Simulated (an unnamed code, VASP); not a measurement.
# Cross-check of Cs2ThCl6 (Cs2ThCl6 (P-3m1)) between VASP and the unnamed code

Wanted: the spread between two codes on one cell, functional and k mesh. The structure shown is the end of the unnamed-code relaxation below.

Calculated with the unnamed code; plane waves, with VASP 6.6.1 beside it; single point at PBEsol.

### 1. Starting point

It takes space group P-3m1 (No. 164, trigonal). The conventional cell has a = 7.551 Å, b = 7.551 Å, c = 6.016 Å, α = 90.00°, β = 90.00°, γ = 120.00°. Nearest to Cs lie 12 Cl at 3.65 to 3.78 Å. Th has 6 Cl at 2.67 Å nearest. Nearest to Cl lie 1 Th at 2.67 Å and 4 Cs at 3.65 to 3.78 Å. Farther neighbours and most contacts between anions are not listed.

### 2. The unnamed code: relaxation, PBEsol

The unnamed code runs on its default PAW (the set named soft_2) files.

This run makes the geometry at which the two programs are then compared.

File input.yaml:

```yaml
crystal:
  lattice:
    - [7.6418186, 0.0, 0.0]
    - [-3.8209093, 6.6180091, 0.0]
    - [0.0, 0.0, 6.0780261]
  atoms:
    - { symbol: Cs, position: [0.66666667, 0.33333333, 0.26346871] }
    - { symbol: Cs, position: [0.33333333, 0.66666667, 0.73653129] }
    - { symbol: Th, position: [0.0, 0.0, 0.0] }
    - { symbol: Cl, position: [0.82998017, 0.17001983, 0.75785593] }
    - { symbol: Cl, position: [0.82998017, 0.65996034, 0.75785593] }
    - { symbol: Cl, position: [0.34003966, 0.17001983, 0.75785593] }
    - { symbol: Cl, position: [0.17001983, 0.82998017, 0.24214407] }
    - { symbol: Cl, position: [0.17001983, 0.34003966, 0.24214407] }
    - { symbol: Cl, position: [0.65996034, 0.82998017, 0.24214407] }
basis:
  ecutwfc: 420
  xc_grid: 2
hamiltonian:
  xc: pbesol
kpoints:
  mp_grid: { grid: [4, 4, 5] }
scf:
  occupations: { method: fixed }
  max_iter: 100
relax:
  f_tol: 0.005
  max_steps: 60
  cell: {}
output:
  forces: true
  stress: true
checkpoint:
  write: "../cell.run"
  compress: false
  write_wavefunctions: false
  write_every: 100000
```

Command:

```console
$ dft run input.yaml --threads 4 --pin off --max-ram 7536MiB --backend cpu --events-out ev --progress --plain --runs-dir out
```

Numbers of over 12 decimals in the logs are rounded to 6 here.

Output:

```text
Engine: dft, x86_64-unknown-linux-gnu
Pseudopotentials: kind: paw
Pseudopotential: Cs, paw, valence charge 9, recommended cutoff 420 eV (normal), Cs.paw
Pseudopotential: Th, paw, valence charge 12, recommended cutoff 420 eV (normal), Th.paw
Pseudopotential: Cl, paw, valence charge 7, recommended cutoff 420 eV (normal), Cl.paw
Functional definition: PBEsol
  exchange = pbesol_x
  correlation = pbesol_c
Crystal: 9 atoms, lattice volume = 307.388 Å³
Basis set: ecut = 420 eV, 6039 PW (Γ), exchange–correlation on 108×108×90 points (8 copies of the dense FFT grid, shifted against one another)
Bands: 45, of which v1, the nominal top of the filled ones, is band 36 counted from 1 (35 counted from 0)
Symmetry: 12 space group operations
Space group: P-3m1 (ITA 164), of the structure as read, at distance tolerance 6.7e-5 Å
k-points: 14 of 80
Non-local potential: Cs, projectors of the file, l = 0: 3, l = 1: 2, l = 2: 2, l = 3: 2
Non-local potential: Th, projectors of the file, l = 0: 3, l = 1: 2, l = 2: 2, l = 3: 3
Non-local potential: Cl, projectors of the file, l = 0: 2, l = 1: 2, l = 2: 2
PAW form: soft (Blöchl's): semilocal exchange-correlation on the pseudo side does not see the compensation charge
PAW frozen core: Cs, regenerated for the run's functional, and the local potential with it (the file was generated under x = pbe(κ = 0.804, μ = 0.219515), c = pbe(β = 0.066725))
PAW frozen core: Th, regenerated for the run's functional, and the local potential with it (the file was generated under x = pbe(κ = 0.804, μ = 0.219515), c = pbe(β = 0.066725))
PAW frozen core: Cl, regenerated for the run's functional, and the local potential with it (the file was generated under x = pbe(κ = 0.804, μ = 0.219515), c = pbe(β = 0.066725))
PAW one-centre angular grid: Cs, 194 points (default); XC on 64 Gauss nodes
PAW one-centre angular grid: Th, 590 points (default); XC on 64 Gauss nodes
PAW one-centre angular grid: Cl, 110 points (default); XC on 64 Gauss nodes
Initial density: superposition of atomic densities (neutral atoms: chi_scale 0, normalization atom), corrected by the library's trained network
Initial wavefunctions: pseudopotential atomic-orbital guess
Functional: x = pbesol(κ = 0.804, μ = 0.123457), c = pbesol(β = 0.046)
SCF iter   1: F=—  HF=-30611.982172 eV  |F-HF|=—  |Δ(HF+E_count)|=         —  Δρ=3.84e-3  dr2=9.12e-2  ethr=1.77e-3  ⟨swp⟩=5.0  Hψ=2227  notcnv=0  defer=58
preconditioner: auto → Resta (q_TF=auto, 2.142 Å⁻¹)  ε∞=3.9  [insulator: Δε(μ)=4.468 eV  Ē_g=10.123 eV  n_scr=46 (ndim 8)  ℏωp=17.2 eV  f_vac=0.031  ε∞_Penn≈3.9]
SCF iter   2: F=—  HF=-30611.959302 eV  |F-HF|=—  |Δ(HF+E_count)|=   2.29e-2  Δρ=1.11e-3  dr2=4.81e-3  ethr=1.27e-4  ⟨swp⟩=3.0  Hψ=1152  notcnv=0  defer=87
SCF iter   3: F=—  HF=-30611.959108 eV  |F-HF|=—  |Δ(HF+E_count)|=   1.94e-4  Δρ=5.95e-4  dr2=1.23e-3  ethr=6.69e-6  ⟨swp⟩=2.9  Hψ=1101  notcnv=0  defer=82
automatic band count: iteration 3 solves 44 bands in place of 45: the levels show a gap, and the empty bands left out lie too high to hold charge; the band table lists the bands solved (type scf.n_extra_bands for more)
SCF iter   4: F=—  HF=-30611.959320 eV  |F-HF|=—  |Δ(HF+E_count)|=   2.12e-4  Δρ=1.03e-4  dr2=5.18e-5  ethr=1.71e-6  ⟨swp⟩=2.6  Hψ=1056  notcnv=0  defer=81
SCF iter   5: F=—  HF=-30611.959265 eV  |F-HF|=—  |Δ(HF+E_count)|=   5.55e-5  Δρ=2.66e-5  dr2=2.77e-6  ethr=7.19e-8  ⟨swp⟩=2.0  Hψ=983  notcnv=0  defer=38
SCF iter   6: F=—  HF=-30611.959269 eV  |F-HF|=—  |Δ(HF+E_count)|=   4.00e-6  Δρ=6.36e-6  dr2=1.80e-7  ethr=3.85e-9  ⟨swp⟩=2.0  Hψ=1045  notcnv=0  defer=38
SCF iter   7: F=-30611.959269 eV  HF=-30611.959269 eV  |F-HF|=1.35e-8  |Δ(HF+E_count)|=   2.52e-7  Δρ=1.23e-6  dr2=6.58e-9  ethr=1.39e-10  ⟨swp⟩=4.0  Hψ=2178  notcnv=0
SCF 1 converged in 7 iterations: F = -30611.959269 eV  dr2 = 6.58e-9
  greatest PAW one-centre occupation: 0.980 electrons in one spin orbital (limit 2), on the Th atom at site 2 (counted from 0), in its partial waves of l = 0
relax step   1: F+E_penalty+E_count = -30611.95926881 eV  Δ(F+E_penalty+E_count) = +0.000e0 eV  max|allowed force component| = 1.622e-1 eV/Å  Δτ_max = 0.0000 Å  P = -0.917 GPa  Ω = 307.388 Å³  (7 SCF iters, dr2 threshold 1.00e-7 eV, accepted)
[...]
relax step   2: F+E_penalty+E_count = -30611.97848336 eV  Δ(F+E_penalty+E_count) = -1.921e-2 eV  max|allowed force component| = 9.620e-2 eV/Å  Δτ_max = 0.0177 Å  P = +0.061 GPa  Ω = 302.026 Å³  energy of the carried Pulay correction = +1.687e-4 eV  (6 SCF iters, dr2 threshold 9.00e-7 eV, accepted)
[...]
relax step   3: F+E_penalty+E_count = -30611.98650854 eV  Δ(F+E_penalty+E_count) = -8.025e-3 eV  max|allowed force component| = 3.987e-3 eV/Å  Δτ_max = 0.0228 Å  P = -0.015 GPa  Ω = 297.052 Å³  energy of the carried Pulay correction = +3.278e-4 eV  (6 SCF iters, dr2 threshold 5.78e-7 eV, accepted)
[...]
relax step   4: F+E_penalty+E_count = -30611.98618285 eV  Δ(F+E_penalty+E_count) = +3.257e-4 eV  max|allowed force component| = 4.081e-3 eV/Å  Δτ_max = 0.0000 Å  P = -0.015 GPa  Ω = 297.052 Å³  stress off target by 1.69e-2 GPa  SCF on the basis re-selected at this cell (its energy is not comparable with the rows above)  (6 SCF iters)
basis re-selected at this cell: Δ(F+E_penalty+E_count) = +3.257e-4 eV, ΔP = +0.001 GPa vs the last step (what re-selecting the basis moved, of the pressure what is left beyond the Pulay correction that the steps carried, after the strain that the cell walked since its last selection, with what the two solves' SCF thresholds leave and, on support functions, any second-order correction that the steps lacked; it is no m [...]
SCF converged after 6 iterations
Free energy (F): -30611.986183 eV
Harris-Foulkes:  -30611.986183 eV  (|F-HF|=0.00e0)
Internal energy: -30611.986183 eV  (E = F + TS)
E sigma→0 (E₀):  -30611.986183 eV
Fermi energy:    2.390795 eV
--- Per-component energies (eV) ---
  E_band       = -321.306848
  E_kinetic    = 1477.516465
  E_local      = -2706.218309  (includes V_loc(G=0)·N_el)
  E_nonlocal   = 396.401712
  E_hartree    = 872.790195
  E_xc         = -1368.504280
  E_vxc        = -1159.653308  (∫ρ·V_xc dr)
  E_paw        = -25691.713250  (= ΣΔE_a)
  E_vpaw       = -74.934399  (= ΣTr[D̂ρ^β])
  E_aug_tail   = 0.000559  (compensation charges beyond the density's cutoff)
  E_ewald      = -3593.155516
  E_core_change = 0.896241  (= ΣΔE_core)
  E_smearing   = -0.000000  (= −TS)
  E_closure    = -0.000000  (closes the sum)
  Σ components = -30611.986183   (vs F -30611.986183, Δ=0.00e0)
--- Forces (eV/Å), atoms counted from 1 ---
  atom   1  Cs    -0.00000000     0.00000000    -0.00086142
  atom   2  Cs    -0.00000000    -0.00000000     0.00086142
  atom   3  Th     0.00000000     0.00000000     0.00000000
  atom   4  Cl    -0.00349851     0.00201987    -0.00408131
  atom   5  Cl    -0.00000000    -0.00403973    -0.00408131
  atom   6  Cl     0.00349851     0.00201987    -0.00408131
  atom   7  Cl     0.00349851    -0.00201987     0.00408131
  atom   8  Cl    -0.00000000     0.00403973     0.00408131
  atom   9  Cl    -0.00349851    -0.00201987     0.00408131
  max |Σ_I F_I| component: 5.64e-18 eV/Å
--- Stress (GPa, compression-positive) ---
       -0.016872       0.000000      -0.000000
        0.000000      -0.016872       0.000000
        0.000000       0.000000      -0.010293
  P = ⅓ Tr σ = -0.0147 GPa (-0.147 kbar)
--- Relaxed structure (3 steps of the walk, 3 accepted, 1 SCFs on fresh bases) ---
  F+E_penalty+E_count = -30611.98618285 eV   max|allowed force component| = 4.081e-3 eV/Å   (the final SCF, on the basis selected at the relaxed cell)
  cell:  # Å, volume = 297.0517 Å³
    - [7.551099, 0.0, 0.0]
    - [-3.775549, 6.539443, 0]
    - [0.0, 0, 6.015629]
  atoms:
    - { symbol: Cs, position: [0.666667, 0.333333, 0.264809] }
    - { symbol: Cs, position: [0.333333, 0.666667, 0.735191] }
    - { symbol: Th, position: [0, 0, 0] }
    - { symbol: Cl, position: [0.829279, 0.170721, 0.757970] }
    - { symbol: Cl, position: [0.829279, 0.658559, 0.757970] }
    - { symbol: Cl, position: [0.341441, 0.170721, 0.757970] }
    - { symbol: Cl, position: [0.170721, 0.829279, 0.242030] }
    - { symbol: Cl, position: [0.170721, 0.341441, 0.242030] }
    - { symbol: Cl, position: [0.658559, 0.829279, 0.242030] }
```

The job ended after 10 s (4 threads of Intel Xeon 6975P-C (Granite Rapids), shared host; peak memory 0.92 GiB).

### 3. VASP: single point, PBEsol

The same cell, functional and mesh now go to VASP, with its own data sets and cutoff.

Lines of VASP's logs that name or quote its potential files are left out.

File INCAR:

```
SYSTEM = Cs2ThCl6
PREC = Accurate
ENCUT = 400
EDIFF = 1E-06
NELM = 100
ISMEAR = 0
SIGMA = 0.01
LREAL = .FALSE.
ALGO = Normal
GGA = PS
NBANDS = 45
LASPH = .TRUE.
LORBIT = 11
LWAVE = .FALSE.
LCHARG = .FALSE.
KPAR = 4
ISIF = 2
```

File POSCAR:

```
Cs2ThCl6
1.0
    7.5510988841      0.0000000000      0.0000000000
   -3.7755494421      6.5394434602      0.0000000000
    0.0000000000      0.0000000000      6.0156288653
Cs Th Cl
2 1 6
Direct
    0.6666666667      0.3333333333      0.2648088904
    0.3333333333      0.6666666667      0.7351911096
    0.0000000000      0.0000000000      0.0000000000
    0.8292793196      0.1707206804      0.7579702104
    0.8292793196      0.6585586393      0.7579702104
    0.3414413607      0.1707206804      0.7579702104
    0.1707206804      0.8292793196      0.2420297896
    0.1707206804      0.3414413607      0.2420297896
    0.6585586393      0.8292793196      0.2420297896
```

File KPOINTS:

```
Automatic mesh
0
Gamma
4 4 5
0 0 0
```

Potentials, in the order of the species: Cs_sv, Th and Cl (PBE family, release 64).

Command:

```console
$ mpirun -np 4 vasp_std
```

Output:

```text
[banner, memory and clock lines left out]
running    4 mpi-ranks, on    1 nodes
 distrk:  each k-point on    1 cores,    4 groups
 distr:  one band on    1 cores,    1 groups

 POSCAR found type information on POSCAR CsThCl
 POSCAR found :  3 types and       9 ions
|                                                                             |
|               ----> ADVICE to this user running VASP <----                  |
|                                                                             |
|     You enforced a specific xc type in the INCAR file but a different       |
|     [... a line on the potential file left out ...]
|     I HOPE YOU KNOW WHAT YOU ARE DOING!                                     |
|                                                                             |

 LDA part: xc-table for (Slater+PW92), standard interpolation
 POSCAR, INCAR and KPOINTS ok, starting setup
 FFT: planning ... GRIDC
 FFT: planning ... GRID_SOFT
 FFT: planning ... GRID
 WAVECAR not read
 entering main loop
       N       E                     dE             d eps       ncg     rms          rms(c)
DAV:   1     0.567948335696E+03    0.56795E+03   -0.26605E+04  1260   0.113E+03
DAV:   2     0.188413818599E+02   -0.54911E+03   -0.53915E+03  1906   0.247E+02
DAV:   3    -0.414522117957E+02   -0.60294E+02   -0.60113E+02  1496   0.941E+01
DAV:   4    -0.432413817380E+02   -0.17892E+01   -0.17873E+01  2040   0.171E+01
DAV:   5    -0.432717404129E+02   -0.30359E-01   -0.30352E-01  1899   0.198E+00    0.397E+01
DAV:   6    -0.414122444323E+02    0.18595E+01   -0.44639E+00  1707   0.875E+00    0.293E+01
DAV:   7    -0.415608463983E+02   -0.14860E+00   -0.46770E+00  1894   0.781E+00    0.565E+00
DAV:   8    -0.413896448525E+02    0.17120E+00   -0.13222E+00  1572   0.608E+00    0.278E+00
DAV:   9    -0.413806139093E+02    0.90309E-02   -0.14136E-01  1809   0.170E+00    0.296E+00
DAV:  10    -0.413802378675E+02    0.37604E-03   -0.13733E-02  1729   0.455E-01    0.998E-01
DAV:  11    -0.413804856266E+02   -0.24776E-03   -0.13156E-03  1902   0.181E-01    0.192E-01
DAV:  12    -0.413805826213E+02   -0.96995E-04   -0.18591E-04  1830   0.551E-02    0.828E-02
DAV:  13    -0.413806347102E+02   -0.52089E-04   -0.19153E-04  1987   0.621E-02    0.107E-01
DAV:  14    -0.413806346009E+02    0.10930E-06   -0.17803E-05  1803   0.196E-02    0.679E-02
DAV:  15    -0.413806342795E+02    0.32140E-06   -0.16518E-06  1179   0.556E-03
   1 F= -.41380634E+02 E0= -.41380634E+02  d E =-.599644E-71
```

Parts of OUTCAR (step 3):

```text
ion  position               nearest neighbor table
   1  0.667  0.333  0.265-
   2  0.333  0.667  0.735-
   3  0.000  0.000  0.000-   6 2.67   9 2.67   8 2.67   5 2.67   4 2.67   7 2.67
   4  0.829  0.171  0.758-   3 2.67
   5  0.829  0.659  0.758-   3 2.67
   6  0.341  0.171  0.758-   3 2.67
   7  0.171  0.829  0.242-   3 2.67
   8  0.171  0.341  0.242-   3 2.67
   9  0.659  0.829  0.242-   3 2.67

  LATTYP: Found a hexagonal cell.
 ALAT       =     7.5510988841
 C/A-ratio  =     0.7966560838

 Subroutine GETGRP returns: Found 12 space group operations
 (whereof 12 operations were pure point group operations)

The static configuration has the point symmetry D_3d.

 Found     14 irreducible k-points:

   k-points           NKPTS =     14   k-points in BZ     NKDIM =     14   number of bands    NBANDS=     45

   dimension x,y,z NGX =    50 NGY =   50 NGZ =   40
   dimension x,y,z NGXF=   100 NGYF=  100 NGZF=   80

   ENCUT  =  400.0 eV  29.40 Ry    5.42 a.u.  12.31 12.31  9.81*2*pi/ulx,y,z

   NELECT =      72.0000    total number of electrons

 k-points in reciprocal lattice and weights: Automatic mesh
   0.00000000  0.00000000  0.00000000       0.013
   0.25000000  0.00000000  0.00000000       0.075
   0.50000000  0.00000000  0.00000000       0.038
   0.25000000  0.25000000  0.00000000       0.075
   0.00000000  0.00000000  0.20000000       0.025
   0.25000000  0.00000000  0.20000000       0.075
   0.00000000  0.25000000  0.20000000       0.075
   0.50000000  0.00000000  0.20000000       0.075
   0.25000000  0.25000000  0.20000000       0.150
[...]
0.50000000  0.00000000  0.40000000       0.075
   0.25000000  0.25000000  0.40000000       0.150

 average (electrostatic) potential at core
       1 -48.7005       2 -48.7005       3 -63.0069       4 -93.6497       5 -93.6497
       6 -93.6497       7 -93.6497       8 -93.6497       9 -93.6497

 E-fermi :  -0.3187

 k-point     1 :       0.0000    0.0000    0.0000
  band No.  band energies     occupation
    ...
     32      -0.7696      2.00000
     33      -0.7542      2.00000
     34      -0.6404      2.00000
     35      -0.6404      2.00000
     36      -0.4430      2.00000
     37       4.4727      0.00000
     38       4.6571      0.00000
     39       4.6571      0.00000
     40       4.6735      0.00000
     41       4.6735      0.00000
    ...

 k-point     2 :       0.2500    0.0000    0.0000
  band No.  band energies     occupation
    ...
     32      -0.8375      2.00000
     33      -0.7636      2.00000
     34      -0.6390      2.00000
     35      -0.6353      2.00000
     36      -0.5274      2.00000
     37       4.4918      0.00000
     38       4.6116      0.00000
     39       4.6523      0.00000
     40       4.6872      0.00000
     41       4.7506      0.00000
    ...

 k-point     3 :       0.5000    0.0000    0.0000
  band No.  band energies     occupation
    ...
     32      -0.8664      2.00000
     33      -0.8367      2.00000
     34      -0.7732      2.00000
     35      -0.6226      2.00000
     36      -0.5688      2.00000
     37       4.5095      0.00000
     38       4.5939      0.00000
     39       4.6486      0.00000
     40       4.7001      0.00000
     41       4.7843      0.00000
    ...

  Total        0.0036342      0.0036342      0.0205960     -0.0000000      0.0000000     -0.0000000
  in kB        0.0196016      0.0196016      0.1110866     -0.0000000      0.0000000     -0.0000000
  external PRESSURE =       0.0500966 kB  Pullay stress =       0.0000000 kB

  energy-cutoff  :      400.00
  volume of cell :      297.05
      direct lattice vectors                 reciprocal lattice vectors
     7.551098884  0.000000000  0.000000000     0.132431056  0.076459106  0.000000000
    -3.775549442  6.539443460  0.000000000     0.000000000  0.152918212  0.000000000
     0.000000000  0.000000000  6.015628865     0.000000000  0.000000000  0.166233659

 POSITION                                       TOTAL-FORCE (eV/Angst)
 -----------------------------------------------------------------------------------
      3.77555      2.17981      1.59299         0.000000     -0.000000     -0.001314
     -0.00000      4.35963      4.42264         0.000000     -0.000000      0.001314
      0.00000      0.00000      0.00000         0.000000     -0.000000      0.000000
      5.61741      1.11642      4.55967        -0.012013      0.006936     -0.012201
      3.77555      4.30661      4.55967         0.000000     -0.013871     -0.012201
      1.93369      1.11642      4.55967         0.012013      0.006936     -0.012201
     -1.84186      5.42303      1.45596         0.012013     -0.006936      0.012201
      0.00000      2.23284      1.45596        -0.000000      0.013871      0.012201
      1.84186      5.42303      1.45596        -0.012013     -0.006936      0.012201
 -----------------------------------------------------------------------------------
    total drift:                                0.000000     -0.000000     -0.000000

  FREE ENERGIE OF THE ION-ELECTRON SYSTEM (eV)
  ---------------------------------------------------
  free  energy   TOTEN  =       -41.3806342795 eV

  energy  without entropy=      -41.3806342795  energy(sigma->0) =      -41.38063428

 total charge
# of ion       s       p       d       f       tot
--------------------------------------------------
    1        1.849   4.699   0.020   0.000   6.568
    2        1.849   4.699   0.020   0.000   6.568
    3        2.121   5.885   0.855   0.530   9.392
    4        1.589   3.523   0.000   0.000   5.113
    5        1.589   3.523   0.000   0.000   5.113
    6        1.589   3.523   0.000   0.000   5.113
    7        1.589   3.523   0.000   0.000   5.113
    8        1.589   3.523   0.000   0.000   5.113
    9        1.589   3.523   0.000   0.000   5.113
--------------------------------------------------
tot         15.356  36.422   0.895   0.530  53.203

[... 3 further parts left out ...]
```

The run ends at a pressure of 0.01 GPa, with forces up to 0.018 eV/Å.

### 4. Comparison

Known differences besides the PAW data sets themselves: fixed occupations in the unnamed code, narrow Gaussian smearing in VASP; the cutoff is 420 eV in the unnamed code and 400 eV in VASP; the unnamed code makes its cores anew for this functional, VASP keeps those of its PBE data sets; the unnamed code's pressure holds a Pulay correction, VASP's none. Total energies have different zeros and are not compared.

Both answers:

```csv
quantity,unnamed code,VASP,difference
pressure (GPa),-0.01,0.01,-0.02
gap on the k mesh (eV),4.792,4.884,-0.092
```

At this near-relaxed geometry the largest component of a force difference is 10 meV/Å.

### 5. What came out

| Quantity | Value |
| --- | --- |
| difference in gap on the k mesh (single point, PBEsol) | -0.092 eV |
| r.m.s. force difference (single point, PBEsol) | 6.0 meV/Å |

In words: The difference in gap on the k mesh is -0.092 eV (single point, PBEsol), beyond the 0.08 eV picked in this series as the mark of a large difference. No further run was made for the single point, PBEsol pair, so its cause stays open. How closely two codes agree says nothing of how well the functional describes the real material.

[Lines on the potential files, build, host, timing and source positions are cut from VASP's logs without a mark.]

[Logs are printed without paths, hosts, clocks, repeated set-up lines and the standing remarks that a program may print on its own settings, such as how far it seeks lower states.]

[Hosts, paths, dates, database ids (printed as entryN), source tags and the programs' standing remarks are cut or masked in the printed files.]
